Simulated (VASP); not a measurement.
# YTl (Pm-3m) in VASP: notebook

The runs below take YTl through relaxation of cell and atoms, with PBEsol+D3(BJ), BLYP+D3(BJ).

Program: VASP 6.6.1. These are calculated values, not measurements. Logs are shortened: lines on timing, memory, paths and dates and some standing lists are left out, and cuts for length are marked.

## 1. The cell of the first run

It takes space group Pm-3m (No. 221, cubic). The conventional cell has a = 3.751 Å, b = 3.751 Å, c = 3.751 Å, α = 90.00°, β = 90.00°, γ = 90.00°. Y (site symmetry m-3m) has 8 Tl at 3.25 Å and 6 Y at 3.75 Å within 4.3 Å. Within 4.3 Å of Tl (site symmetry m-3m) lie 8 Y at 3.25 Å and 6 Tl at 3.75 Å.

## 2. Relaxation of cell and atoms, PBEsol+D3(BJ)

File INCAR:

```
  ALGO = Normal
  EDIFF = 1E-7
  EDIFFG = -0.01
  ENCUT = 500
  GGA = PS
  GGA_COMPAT = F
  IBRION = 2
  ISIF = 3
  ISMEAR = 1
  IVDW = 12
  LASPH = T
  LCHARG = F
  LREAL = F
  LWAVE = F
  NELM = 120
  NELMIN = 4
  NSW = 80
  PREC = Accurate
  SIGMA = 0.15
```

File KPOINTS:

```
k-points
0
Gamma
  5 5 5
```

File POSCAR:

```
YTl
1.0
    3.7510000000      0.0000000000      0.0000000000
    0.0000000000      3.7510000000      0.0000000000
    0.0000000000      0.0000000000      3.7510000000
Y Tl
1 1
Direct
    0.5000000000      0.5000000000      0.5000000000
    0.0000000000      0.0000000000      0.0000000000
```

Potentials or basis: VASP PAW PBE potentials, release 64 (Y_sv, Tl_d).

Command:

```bash
$ cat potpaw_PBE.64/Y_sv/POTCAR potpaw_PBE.64/Tl_d/POTCAR > POTCAR
$ mpirun -np 1 vasp_std > vasp.out
```

OUTCAR:

```text
EDIFF = 1E-7
   EDIFFG = -0.01
   ENCUT = 500
   GGA = PS
   IBRION = 2
   ISIF = 3
   ISMEAR = 1
   IVDW = 12
   LASPH = T
   LREAL = F
   NELM = 120
   NELMIN = 4
   NSW = 80
   PREC = Accurate
 IVDW          = 12

 ion  position               nearest neighbor table
   1  0.500  0.500  0.500-   2 3.25   2 3.25   2 3.25   2 3.25   2 3.25   2 3.25   2 3.25   2 3.25

   2  0.000  0.000  0.000-   1 3.25   1 3.25   1 3.25   1 3.25   1 3.25   1 3.25   1 3.25   1 3.25

  LATTYP: Found a simple cubic cell.
 ALAT       =     3.7510000000

  Lattice vectors:

 A1 = (   3.7510000000,   0.0000000000,   0.0000000000)
 A2 = (   0.0000000000,   3.7510000000,   0.0000000000)
 A3 = (   0.0000000000,   0.0000000000,   3.7510000000)

Analysis of symmetry for initial positions (statically):
=====================================================================
 Subroutine PRICEL returns:
 Original cell was already a primitive cell.

 Routine SETGRP: Setting up the symmetry group for a
 simple cubic supercell.

 Subroutine GETGRP returns: Found 48 space group operations
 (whereof 48 operations were pure point group operations)
 out of a pool of 48 trial point group operations.

The static configuration has the point symmetry O_h .

Analysis of symmetry for dynamics (positions and initial velocities):
=====================================================================
 Subroutine PRICEL returns:
 Original cell was already a primitive cell.

 Routine SETGRP: Setting up the symmetry group for a
 simple cubic supercell.

 Subroutine GETGRP returns: Found 48 space group operations
 (whereof 48 operations were pure point group operations)
 out of a pool of 48 trial point group operations.

The dynamic configuration has the point symmetry O_h .

 Subroutine INISYM returns: Found 48 space group operations
 (whereof 48 operations are pure point group operations),
 and found     1 'primitive' translations

----------------------------------------------------------------------------------------

                                     Primitive cell

  volume of cell :      52.7766

  direct lattice vectors                    reciprocal lattice vectors
     3.751000000  0.000000000  0.000000000     0.266595575  0.000000000  0.000000000
     0.000000000  3.751000000  0.000000000     0.000000000  0.266595575  0.000000000
     0.000000000  0.000000000  3.751000000     0.000000000  0.000000000  0.266595575

  length of vectors
     3.751000000  3.751000000  3.751000000     0.266595575  0.266595575  0.266595575

  position of ions in fractional coordinates (direct lattice)
     0.500000000  0.500000000  0.500000000
     0.000000000  0.000000000  0.000000000

  ion indices of the primitive-cell ions
   primitive index   ion index
                 1           1
                 2           2

----------------------------------------------------------------------------------------

 KPOINTS: k-points

Automatic generation of k-mesh.
 Grid dimensions read from file:
 generate k-points for:    5    5    5

 Generating k-lattice:

  Cartesian coordinates                     Fractional coordinates (reciprocal lattice)
     0.053319115  0.000000000  0.000000000     0.200000000  0.000000000  0.000000000
     0.000000000  0.053319115  0.000000000     0.000000000  0.200000000  0.000000000
     0.000000000  0.000000000  0.053319115     0.000000000  0.000000000  0.200000000

  Length of vectors
     0.053319115  0.053319115  0.053319115

  Shift w.r.t. Gamma in fractional coordinates (k-lattice)
     0.000000000  0.000000000  0.000000000

 Subroutine IBZKPT returns following result:
 ===========================================

 Found     10 irreducible k-points:

 Following reciprocal coordinates:
            Coordinates               Weight
  0.000000  0.000000  0.000000      1.000000
  0.200000  0.000000  0.000000      6.000000
  0.400000  0.000000  0.000000      6.000000
  0.200000  0.200000  0.000000     12.000000
  0.400000  0.200000  0.000000     24.000000
  0.400000  0.400000  0.000000     12.000000
  0.200000  0.200000  0.200000      8.000000
  0.400000  0.200000  0.200000     24.000000
  0.400000  0.400000  0.200000     24.000000
  0.400000  0.400000  0.400000      8.000000
   k-points           NKPTS =     10   k-points in BZ     NKDIM =     10   number of bands    NBANDS=     16
   number of dos      NEDOS =    301   number of ions     NIONS =      2
   total plane-waves  NPLWV =  21952
   dimension x,y,z NGX =    28 NGY =   28 NGZ =   28
   dimension x,y,z NGXF=    56 NGYF=   56 NGZF=   56
   ions per type =               1   1
   NGX,Y,Z   is equivalent  to a cutoff of  12.41, 12.41, 12.41 a.u.
   NGXF,Y,Z  is equivalent  to a cutoff of  24.82, 24.82, 24.82 a.u.
 SYSTEM =  unknown system
   PREC   = accura    normal or accurate (medium, high low for compatibility)
   ISTART =      0    job   : 0-new  1-cont  2-samecut
   ICHARG =      2    charge: 1-file 2-atom 10-const
   ISPIN  =      1    spin polarized calculation?
   LNONCOLLINEAR =      F non collinear calculations
   LSORBIT =      F    spin-orbit coupling
   LASPH  =      T    aspherical Exc in radial PAW
   ENCUT  =  500.0 eV  36.75 Ry    6.06 a.u.   6.84  6.84  6.84*2*pi/ulx,y,z
   NELM   =    120;   NELMIN=  4; NELMDL= -5     # of ELM steps
   EDIFF  = 0.1E-06   stopping-criterion for ELM
   LREAL  =      F    real-space projection
   EDIFFG = -.1E-01   stopping-criterion for IOM
   NSW    =     80    number of steps for IOM
   IBRION =      2    ionic relax: 0-MD 1-quasi-New 2-CG
   NFREE  =      1    steps in history (QN), initial steepest desc. (CG)
   ISIF   =      3    stress and relaxation
   ISYM   =      2    0-nonsym 1-usesym 2-fastsym
   POTIM  = 0.5000    time-step for ionic-motion
   TEBEG  =    0.0;   TEEND  =   0.0 temperature during run
   PSTRESS=    0.0 pullay stress
   NELECT =      24.0000    total number of electrons
   NUPDOWN=      -1.0000    fix difference up-down
   EMIN   =  10.00;   EMAX   =-10.00  energy-range for DOS
   EFERMI =   0.00;   METHOD = LEGACY
   ISMEAR =     1;   SIGMA  =   0.15  broadening in eV -4-tet -1-fermi 0-gaus
   EFERMI_NEDOS =   21; number of points for ismear=-14 and -15
   IALGO  =     38    algorithm
   IMIX   =      4    mixing-type and parameters
     AMIX     =   0.40;   BMIX     =  1.00
     AMIX_MAG =   1.60;   BMIX_MAG =  1.00
  volume/ion in A,a.u.               =      26.39       178.08
  Fermi-wavevector in a.u.,A,eV,Ry     =   1.258920  2.379014 21.563600  1.584880
  Thomas-Fermi vector in A             =   2.392506
   LORBIT       =      0    0 simple, 1 ext, 2 COOP (PROOUT), +10 PAW based schemes
   GGA     = PS    functional components
   LHFCALC =     F    Hartree Fock is set to
   AEXX    =    0.0000 exact exchange contribution
   IVDW    =    12    specifies the selected vdW correction
   LEPSILON=     F    determine dielectric tensor
   LRPA    =     F    only Hartree local field effects (RPA)
 conjugate gradient relaxation of ions
 non-spin polarized calculation
 Methfessel and Paxton  Order N= 1 SIGMA  =   0.15
  energy-cutoff  :      500.00
  volume of cell :       52.78
 maximum number of plane-waves:      1357
 NGX is ok and might be reduce to    28
   NGX = 13   NGY = 13   NGZ = 13

--------------------------------------- Ionic step        1  -------------------------------------------

 number of electron      24.0000011 magnetization

 Free energy of the ion-electron system (eV)
  ---------------------------------------------------
  ext. energy  EPLUGINS =         0.00000000
  ---------------------------------------------------
  free energy    TOTEN  =       -10.38856749 eV

  energy without entropy =      -10.38395866  energy(sigma->0) =      -10.38703121

------------------------ aborting loop because EDIFF is reached ----------------------------------------

 Edisp (eV)   -0.88799

 E8    (eV) :    -0.6642

  FORCE on cell =-STRESS in cart. coord.  units (eV):
  Direction    XX          YY          ZZ          XY          YZ          ZX
  --------------------------------------------------------------------------------------
  -------------------------------------------------------------------------------------
  Total      -0.99787    -0.99787    -0.99787    -0.00000    -0.00000     0.00000
  in kB     -30.29312   -30.29312   -30.29312    -0.00000    -0.00000     0.00000
  external pressure =      -30.29 kB  Pullay stress =        0.00 kB

 VOLUME and BASIS-vectors are now :
 -----------------------------------------------------------------------------
  energy-cutoff  :      500.00
  volume of cell :       52.78
      direct lattice vectors                 reciprocal lattice vectors
     3.751000000  0.000000000  0.000000000     0.266595575  0.000000000  0.000000000
     0.000000000  3.751000000  0.000000000     0.000000000  0.266595575  0.000000000
     0.000000000  0.000000000  3.751000000     0.000000000  0.000000000  0.266595575
[... 41 lines left out ...]
 POSITION                                       TOTAL-FORCE (eV/Angst)
 -----------------------------------------------------------------------------------
      1.83036      1.83036      1.83036        -0.000000     -0.000000      0.000000
      0.00000      0.00000      0.00000         0.000000      0.000000      0.000000
 -----------------------------------------------------------------------------------
    total drift:                               -0.000000      0.000000      0.000000

  FREE ENERGIE OF THE ION-ELECTRON SYSTEM (eV)
  ---------------------------------------------------
  free  energy   TOTEN  =       -11.2940404203 eV

  energy  without entropy=      -11.2843053621  energy(sigma->0) =      -11.29079540

--------------------------------------- Ionic step        3  -------------------------------------------

 number of electron      24.0000003 magnetization

 Free energy of the ion-electron system (eV)
  ---------------------------------------------------
  ext. energy  EPLUGINS =         0.00000000
  ---------------------------------------------------
  free energy    TOTEN  =       -10.36828539 eV

  energy without entropy =      -10.36030631  energy(sigma->0) =      -10.36562569

 E-fermi :   6.1849     XC(G=0): -10.8493

 val. band max:        6.1191073600   @ k =   0.4000   0.2000   0.0000
 cond. band min:       6.1924544495   @ k =   0.0000   0.0000   0.0000
 fundamental gap:      0.0733470895
 Fermi energy:         6.1849370958

 k-point     1 :       0.0000    0.0000    0.0000
  band No.  band energies     occupation
      1     -36.5220      2.00000
      2     -16.4580      2.00000
      3     -16.4580      2.00000
      4     -16.4580      2.00000
      5      -5.3450      2.00000
      6      -5.3450      2.00000
[... 8 lines left out ...]
     15       9.6373      0.00000
     16      10.0403      0.00000
[... 195 lines left out ...]
 POSITION                                       TOTAL-FORCE (eV/Angst)
 -----------------------------------------------------------------------------------
      1.84568      1.84568      1.84568        -0.000000     -0.000000      0.000000
      0.00000      0.00000      0.00000         0.000000      0.000000      0.000000
 -----------------------------------------------------------------------------------
    total drift:                               -0.000000      0.000000      0.000000

  FREE ENERGIE OF THE ION-ELECTRON SYSTEM (eV)
  ---------------------------------------------------
  free  energy   TOTEN  =       -11.3009200008 eV

  energy  without entropy=      -11.2929409253  energy(sigma->0) =      -11.29826031

 reached required accuracy - stopping structural energy minimisation
```

Run time: 23 s. Hardware: 1 thread of Intel Xeon Platinum 8375C at 2.90GHz (Ice Lake), shared host; peak memory 0.18 GiB.

Results:

* Free energy: -11.3009 eV
* Relaxed volume: 25.15 Å³/atom
* Relaxed cell: a = 3.691 Å, b = 3.691 Å, c = 3.691 Å, α = 90.00°, β = 90.00°, γ = 90.00°
* Space group after relaxing (to 0.05 Å): Pm-3m (No. 221)
* Energy gained by relaxing: 12.2 meV/atom
* Ionic steps: 3
* Pressure after relaxing: 0.0 GPa
* Band gap on the k mesh: zero (band 12 reaches 6.28 eV, above the bottom of band 13 at 5.43 eV)
* Dispersion energy per atom: -0.466 eV

Step by step:
| step | energy change (eV) | largest force (eV/Å) | pressure (GPa) | volume (Å³) |
| --- | --- | --- | --- | --- |
| 1 | 0.0000 | 0.0000 | -3.03 | 52.78 |
| 2 | -0.0175 | 0.0000 | 1.82 | 49.06 |
| 3 | -0.0244 | 0.0000 | 0.00 | 50.30 |

Final structure:
```
Y Tl
1.0
     3.69136    0.00000    0.00000
     0.00000    3.69136    0.00000
     0.00000    0.00000    3.69136
Y Tl
1 1
Direct
  0.50000 0.50000 0.50000
  0.00000 0.00000 0.00000
```

Levels at points of the mesh, in eV from the Fermi level:
```csv
k point,band 9,band 10,band 11,band 12,band 13,band 14,band 15,band 16
"(0.00, 0.00, 0.00)",-11.24,-9.07,0.01,0.01,3.45,3.45,3.45,3.86
```

Caveat: the PAW data sets were made with another functional, which shifts forces and pressure a little; spin-orbit coupling is left out, which moves the levels of the heavy elements; pairwise dispersion overbinds metals, which lowers pressure and volume.

## 3. Relaxation of cell and atoms, BLYP+D3(BJ)

File INCAR:

```
SYSTEM = YTl
PREC     = Accurate       ! precision mode
ENCUT    = 500            ! plane-wave cutoff, eV
EDIFF    = 1E-7           ! SCF threshold, eV
ISMEAR   = 1              ! smearing method
SIGMA    = 0.15           ! smearing width, eV
LREAL    = .FALSE.        ! projectors in reciprocal space
LASPH    = .TRUE.         ! aspherical terms in the spheres
NELM     = 120            ! most SCF steps
ALGO     = Normal         ! electronic algorithm
ISIF     = 3              ! what is computed and relaxed
LWAVE    = .FALSE.        ! write WAVECAR
LCHARG   = .FALSE.        ! write CHGCAR
GGA      = B5             ! functional
ALDAX    = 1.0          
AGGAX    = 1.0          
AGGAC    = 1.0          
ALDAC    = 0.0          
IVDW     = 12             ! dispersion correction
VDW_S6   = 1.0          
VDW_S8   = 2.6996       
VDW_A1   = 0.4298       
VDW_A2   = 4.2359       
IBRION   = 2              ! ionic algorithm
NSW      = 80             ! ionic steps
EDIFFG   = -0.01          ! ionic threshold
GGA_COMPAT= .FALSE.      
NELMIN   = 4
```

File KPOINTS:

```
regular mesh
0
G
  5 5 5
  0 0 0
```

POSCAR is that of step 2.

Potentials or basis: VASP PAW PBE potentials, release 64 (Y_sv, Tl_d).

Command:

```bash
$ cat potpaw_PBE.64/Y_sv/POTCAR potpaw_PBE.64/Tl_d/POTCAR > POTCAR
$ mpirun -np 1 vasp_std > vasp.out
```

OUTCAR:

```text
SYSTEM = YTl
   PREC = Accurate
   ENCUT = 500
   EDIFF = 1E-7
   ISMEAR = 1
   LREAL = .FALSE.
   LASPH = .TRUE.
   NELM = 120
   ISIF = 3
   GGA = B5
   IVDW = 12
   IBRION = 2
   NSW = 80
   EDIFFG = -0.01
   NELMIN = 4
 IVDW          = 12

 ion  position               nearest neighbor table
   1  0.500  0.500  0.500-   2 3.25   2 3.25   2 3.25   2 3.25   2 3.25   2 3.25   2 3.25   2 3.25

[... 369 lines left out ...]
------------------------ aborting loop because EDIFF is reached ----------------------------------------

 Edisp (eV)   -1.95156

 E8    (eV) :    -1.5563

  FORCE on cell =-STRESS in cart. coord.  units (eV):
  Direction    XX          YY          ZZ          XY          YZ          ZX
  --------------------------------------------------------------------------------------
  -------------------------------------------------------------------------------------
  Total      -0.01823    -0.01823    -0.01823     0.00000    -0.00000     0.00000
  in kB      -0.55328    -0.55328    -0.55328     0.00000    -0.00000     0.00000
  external pressure =       -0.55 kB  Pullay stress =        0.00 kB

 VOLUME and BASIS-vectors are now :
 -----------------------------------------------------------------------------
  energy-cutoff  :      500.00
  volume of cell :       52.78
      direct lattice vectors                 reciprocal lattice vectors
     3.751000000  0.000000000  0.000000000     0.266595575  0.000000000  0.000000000
     0.000000000  3.751000000  0.000000000     0.000000000  0.266595575  0.000000000
     0.000000000  0.000000000  3.751000000     0.000000000  0.000000000  0.266595575

 POSITION                                       TOTAL-FORCE (eV/Angst)
 -----------------------------------------------------------------------------------
      1.87550      1.87550      1.87550         0.000000      0.000000      0.000000
      0.00000      0.00000      0.00000         0.000000      0.000000      0.000000
 -----------------------------------------------------------------------------------
    total drift:                               -0.000000      0.000000      0.000000

  FREE ENERGIE OF THE ION-ELECTRON SYSTEM (eV)
  ---------------------------------------------------
  free  energy   TOTEN  =        -9.6553827457 eV

  energy  without entropy=       -9.6508534006  energy(sigma->0) =       -9.65387296

 reached required accuracy - stopping structural energy minimisation
```

It took 19 s on 1 thread of Intel Xeon Platinum 8375C at 2.90GHz (Ice Lake), shared host; peak memory 0.17 GiB.

What came out:

```
Free energy                : -9.6554 eV
Pressure after relaxing    : -0.1 GPa
Band gap on the k mesh     : zero (band 12 reaches 6.62 eV, above the bottom of band 13 at 5.67 eV)
Dispersion energy per atom : -0.976 eV
```

Final structure:
```
Y Tl
1.0
     3.75100    0.00000    0.00000
     0.00000    3.75100    0.00000
     0.00000    0.00000    3.75100
Y Tl
1 1
Direct
  0.50000 0.50000 0.50000
  0.00000 0.00000 0.00000
```

Caveat: the relaxation stopped at its first step, so nothing moved; the PAW data sets were made with another functional, which shifts forces and pressure a little; spin-orbit coupling is left out, which moves the levels of the heavy elements; pairwise dispersion overbinds metals, which lowers pressure and volume.
